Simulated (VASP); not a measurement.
# KCdF3 (Pm-3m) in VASP: single point with PBEsol

Aim: the single point of KCdF3 with PBEsol.

All numbers are computed with VASP 6.6.1; they aren't measurements. Logs are shortened: lines on timing, memory, paths and dates and some standing lists are left out, and cuts for length are marked.

**1. The cell of the first run**

It takes space group Pm-3m (No. 221, cubic). The conventional cell has a = 4.382 Å, b = 4.382 Å, c = 4.382 Å, α = 90.00°, β = 90.00°, γ = 90.00°. Within 4.1 Å of K (site symmetry m-3m) lie 12 F at 3.10 Å and 8 Cd at 3.80 Å. Cd (site symmetry m-3m) has 6 F at 2.19 Å within 2.9 Å. Within 2.9 Å of F (site symmetry 4/mmm) lie 2 Cd at 2.19 Å.

**2. Single point, PBEsol**

INCAR

```
PREC = Accurate ; ENCUT = 600
EDIFF = 1E-6 ; ISMEAR = 0
SIGMA = 0.01 ; LREAL = False
LASPH = True ; NELM = 120
ALGO = Normal ; ISIF = 2
LWAVE = False ; LCHARG = False
GGA = PS ; NBANDS = 29
GGA_COMPAT = False
```

KPOINTS

```
Automatic mesh
0
Gamma
  3 3 3
```

POSCAR

```
KCdF3
1.0
    4.3820890000      0.0000000000      0.0000000000
    0.0000000000      4.3820890000      0.0000000000
    0.0000000000      0.0000000000      4.3820890000
K Cd F
1 1 3
Direct
    0.0000000000      0.0000000000      0.0000000000
    0.5000000000      0.5000000000      0.5000000000
    0.0000000000      0.5000000000      0.5000000000
    0.5000000000      0.0000000000      0.5000000000
    0.5000000000      0.5000000000      0.0000000000
```

Potentials or basis: VASP PAW PBE potentials, release 64 (K_sv, Cd, F).

Run with:

```bash
> cat potpaw_PBE.64/K_sv/POTCAR potpaw_PBE.64/Cd/POTCAR potpaw_PBE.64/F/POTCAR > POTCAR
> mpirun -np 1 vasp_std > vasp.out
```

OUTCAR:

```text
PREC = Accurate
   ENCUT = 600
   EDIFF = 1E-6
   ISMEAR = 0
   LREAL = False
   LASPH = True
   NELM = 120
   ISIF = 2
   GGA = PS

 ion  position               nearest neighbor table
   1  0.000  0.000  0.000-   2 3.80   2 3.80   2 3.80   2 3.80   2 3.80   2 3.80   2 3.80   2 3.80

   2  0.500  0.500  0.500-   3 2.19   4 2.19   5 2.19   5 2.19   4 2.19   3 2.19   1 3.80   1 3.80
                             1 3.80   1 3.80   1 3.80   1 3.80   1 3.80   1 3.80
   3  0.000  0.500  0.500-   2 2.19   2 2.19
   4  0.500  0.000  0.500-   2 2.19   2 2.19
   5  0.500  0.500  0.000-   2 2.19   2 2.19

  LATTYP: Found a simple cubic cell.
 ALAT       =     4.3820890000

  Lattice vectors:

 A1 = (   4.3820890000,   0.0000000000,   0.0000000000)
 A2 = (   0.0000000000,   4.3820890000,   0.0000000000)
 A3 = (   0.0000000000,   0.0000000000,   4.3820890000)

Analysis of symmetry for initial positions (statically):
=====================================================================
 Subroutine PRICEL returns:
 Original cell was already a primitive cell.

 Routine SETGRP: Setting up the symmetry group for a
 simple cubic supercell.

 Subroutine GETGRP returns: Found 48 space group operations
 (whereof 48 operations were pure point group operations)
 out of a pool of 48 trial point group operations.

The static configuration has the point symmetry O_h .

Analysis of symmetry for dynamics (positions and initial velocities):
=====================================================================
 Subroutine PRICEL returns:
 Original cell was already a primitive cell.

 Routine SETGRP: Setting up the symmetry group for a
 simple cubic supercell.

 Subroutine GETGRP returns: Found 48 space group operations
 (whereof 48 operations were pure point group operations)
 out of a pool of 48 trial point group operations.

The dynamic configuration has the point symmetry O_h .

 Subroutine INISYM returns: Found 48 space group operations
 (whereof 48 operations are pure point group operations),
 and found     1 'primitive' translations

----------------------------------------------------------------------------------------

                                     Primitive cell

  volume of cell :      84.1480

[... 71 lines left out ...]
   ENCUT  =  600.0 eV  44.10 Ry    6.64 a.u.   8.75  8.75  8.75*2*pi/ulx,y,z
   NELM   =    120;   NELMIN=  2; NELMDL= -5     # of ELM steps
   EDIFF  = 0.1E-05   stopping-criterion for ELM
   LREAL  =      F    real-space projection
   EDIFFG = 0.1E-04   stopping-criterion for IOM
   NSW    =      0    number of steps for IOM
   IBRION =     -1    ionic relax: 0-MD 1-quasi-New 2-CG
   NFREE  =      0    steps in history (QN), initial steepest desc. (CG)
   ISIF   =      2    stress and relaxation
   ISYM   =      2    0-nonsym 1-usesym 2-fastsym
   POTIM  = 0.5000    time-step for ionic-motion
   TEBEG  =    0.0;   TEEND  =   0.0 temperature during run
   PSTRESS=    0.0 pullay stress
   NELECT =      42.0000    total number of electrons
   NUPDOWN=      -1.0000    fix difference up-down
   EMIN   =  10.00;   EMAX   =-10.00  energy-range for DOS
   EFERMI =   0.00;   METHOD = LEGACY
   ISMEAR =     0;   SIGMA  =   0.01  broadening in eV -4-tet -1-fermi 0-gaus
   EFERMI_NEDOS =   21; number of points for ismear=-14 and -15
   IALGO  =     38    algorithm
   IMIX   =      4    mixing-type and parameters
     AMIX     =   0.40;   BMIX     =  1.00
     AMIX_MAG =   1.60;   BMIX_MAG =  1.00
  volume/ion in A,a.u.               =      16.83       113.57
  Fermi-wavevector in a.u.,A,eV,Ry     =   1.298604  2.454006 22.944489  1.686372
  Thomas-Fermi vector in A             =   2.429922
   LORBIT       =      0    0 simple, 1 ext, 2 COOP (PROOUT), +10 PAW based schemes
   GGA     = PS    functional components
   LHFCALC =     F    Hartree Fock is set to
   AEXX    =    0.0000 exact exchange contribution
   IVDW    =     0    specifies the selected vdW correction
   LEPSILON=     F    determine dielectric tensor
   LRPA    =     F    only Hartree local field effects (RPA)
 non-spin polarized calculation
 Gauss-broadening in eV      SIGMA  =   0.01
  energy-cutoff  :      600.00
  volume of cell :       84.15
 maximum number of plane-waves:      2830
 NGX is ok and might be reduce to    36
   NGX = 17   NGY = 17   NGZ = 17

 number of electron      41.9999949 magnetization

 Free energy of the ion-electron system (eV)
  ---------------------------------------------------
  ext. energy  EPLUGINS =         0.00000000
  ---------------------------------------------------
  free energy    TOTEN  =       -20.16250965 eV

  energy without entropy =      -20.16250965  energy(sigma->0) =      -20.16250965

 E-fermi :  -1.9844     XC(G=0):  -9.2255

 val. band max:       -2.1350813464   @ k =   0.3333   0.3333   0.0000
 cond. band min:       1.3837372875   @ k =   0.0000   0.0000   0.0000
 fundamental gap:      3.5188186339
 Fermi energy:        -1.9843612860

 k-point     1 :       0.0000    0.0000    0.0000
  band No.  band energies     occupation
      1     -29.0821      2.00000
      2     -22.4498      2.00000
      3     -22.1397      2.00000
      4     -22.1397      2.00000
      5     -12.6085      2.00000
      6     -12.6085      2.00000
[... 117 lines left out ...]
     28       8.8406      0.00000
     29       9.9507      0.00000

------------------------ aborting loop because EDIFF is reached ----------------------------------------

  FORCE on cell =-STRESS in cart. coord.  units (eV):
  Direction    XX          YY          ZZ          XY          YZ          ZX
  --------------------------------------------------------------------------------------
  -------------------------------------------------------------------------------------
  Total        0.3179051      0.3179051      0.3179051      0.0000000      0.0000000      0.0000000
  in kB        6.0529136      6.0529136      6.0529136      0.0000000      0.0000000      0.0000000
  external PRESSURE =       6.0529136 kB  Pullay stress =       0.0000000 kB

 VOLUME and BASIS-vectors are now :
 -----------------------------------------------------------------------------
  energy-cutoff  :      600.00
  volume of cell :       84.15
      direct lattice vectors                 reciprocal lattice vectors
     4.382089000  0.000000000  0.000000000     0.228201664  0.000000000  0.000000000
     0.000000000  4.382089000  0.000000000     0.000000000  0.228201664  0.000000000
     0.000000000  0.000000000  4.382089000     0.000000000  0.000000000  0.228201664

 POSITION                                       TOTAL-FORCE (eV/Angst)
 -----------------------------------------------------------------------------------
      0.00000      0.00000      0.00000         0.000000      0.000000      0.000000
      2.19104      2.19104      2.19104         0.000000      0.000000      0.000000
      0.00000      2.19104      2.19104         0.000000      0.000000      0.000000
      2.19104      0.00000      2.19104         0.000000      0.000000      0.000000
      2.19104      2.19104      0.00000         0.000000      0.000000      0.000000
 -----------------------------------------------------------------------------------
    total drift:                                0.000000      0.000000      0.000000

  FREE ENERGIE OF THE ION-ELECTRON SYSTEM (eV)
  ---------------------------------------------------
  free  energy   TOTEN  =       -20.1625096545 eV

  energy  without entropy=      -20.1625096545  energy(sigma->0) =      -20.16250965
```

OSZICAR:

```text
N       E                     dE             d eps       ncg     rms          rms(c)
DAV:   1     0.383812772845E+03    0.38381E+03   -0.25390E+04   232   0.161E+03
DAV:   2     0.158614741046E+01   -0.38223E+03   -0.37050E+03   268   0.403E+02
DAV:   3    -0.218956184138E+02   -0.23482E+02   -0.23379E+02   272   0.101E+02
DAV:   4    -0.224211821414E+02   -0.52556E+00   -0.52430E+00   376   0.126E+01
DAV:   5    -0.224243132648E+02   -0.31311E-02   -0.31309E-02   257   0.928E-01    0.125E+01
DAV:   6    -0.201850049128E+02    0.22393E+01   -0.75632E+00   303   0.302E+01    0.931E+00
DAV:   7    -0.201938394015E+02   -0.88345E-02   -0.92233E-01   272   0.670E+00    0.583E+00
DAV:   8    -0.201778447898E+02    0.15995E-01   -0.26173E-01   258   0.384E+00    0.989E-01
DAV:   9    -0.201615302748E+02    0.16315E-01   -0.71816E-02   262   0.207E+00    0.136E-01
DAV:  10    -0.201623442066E+02   -0.81393E-03   -0.45407E-03   269   0.577E-01    0.120E-01
DAV:  11    -0.201624718119E+02   -0.12761E-03   -0.15058E-04   283   0.103E-01    0.729E-02
DAV:  12    -0.201625079889E+02   -0.36177E-04   -0.17941E-04   245   0.105E-01    0.200E-02
DAV:  13    -0.201625095579E+02   -0.15690E-05   -0.65451E-06   276   0.191E-02    0.342E-03
DAV:  14    -0.201625096545E+02   -0.96584E-07   -0.17896E-07   166   0.521E-03
   1 F= -.20162510E+02 E0= -.20162510E+02  d E =-.552812-101
```

stdout:

```text
POSCAR found type information on POSCAR K CdF
 POSCAR found :  3 types and       5 ions
 scaLAPACK will be used
 -----------------------------------------------------------------------------
|                                                                             |
|                                                                             |
|     You enforced a specific xc type in the INCAR file but a different       |
|     I HOPE YOU KNOW WHAT YOU ARE DOING!                                     |
|                                                                             |
 -----------------------------------------------------------------------------

 LDA part: xc-table for (Slater+PW92), standard interpolation
 POSCAR, INCAR and KPOINTS ok, starting setup
 FFT: planning ... GRIDC
 FFT: planning ... GRID_SOFT
 FFT: planning ... GRID
 WAVECAR not read
 entering main loop
```

Run time: 9.9 s. Hardware: 1 thread of AMD EPYC 9R45 (Zen 5), shared host; peak memory 0.17 GiB.

Results:

| Quantity | Value |
| --- | --- |
| Free energy | -20.1625 eV |
| Pressure | 0.6 GPa |
| Band gap on the k mesh | 3.52 eV (least direct gap 4.71 eV) |

Caveat: the k points lie up to 0.48 Å⁻¹ apart; the PAW data sets were made with another functional, which shifts forces and pressure a little; an odd mesh through Γ misses points on the zone boundary, where band edges can lie.
